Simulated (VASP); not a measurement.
A run of VASP 6.6.1 is set up as follows.

The input INCAR:

```
ALGO = Fast
EDIFF = 1E-7
ENCUT = 520
GGA = PE
ISIF = 2
ISMEAR = 0
LASPH = T
LCHARG = F
LREAL = F
LWAVE = F
NBANDS = 14
NELM = 80
PREC = Accurate
SIGMA = 0.15
```

Contents of KPOINTS:

```
k-points
0
Gamma
  22 22 22
```

POSCAR

```
Rh
1.0
    0.0000000000      2.1398960400      1.6973655390
    2.1398960400      0.0000000000      1.6973655390
    2.1398960400      2.1398960400      0.0000000000
Rh
1
Direct
    0.0000000000      0.0000000000      0.0000000000
```

Potentials or basis: VASP PAW PBE potentials, release 64 (Rh_pv).

The run is started by

```sh
$ cat potpaw_PBE.64/Rh_pv/POTCAR > POTCAR
$ mpirun -np 1 vasp_std > vasp.out
```

Question: Estimate the band gap on the k mesh.

Answer: None (metal or under the smearing width).

Question: Predict the pressure.

Answer: -15.5 GPa.

Stress tensor (GPa, compression positive):
```
-21.86   0.00   0.00
  0.00 -21.86   0.00
  0.00   0.00  -2.70
```

Caveat: so large a pressure means that the cell lies far from this level's equilibrium, or that cutoff or potentials fall short.

Cost: the PBE single point behind this took 1.9 min on one MPI rank of Intel Xeon Platinum 8488C (Sapphire Rapids). The host was shared, so the time is rough.
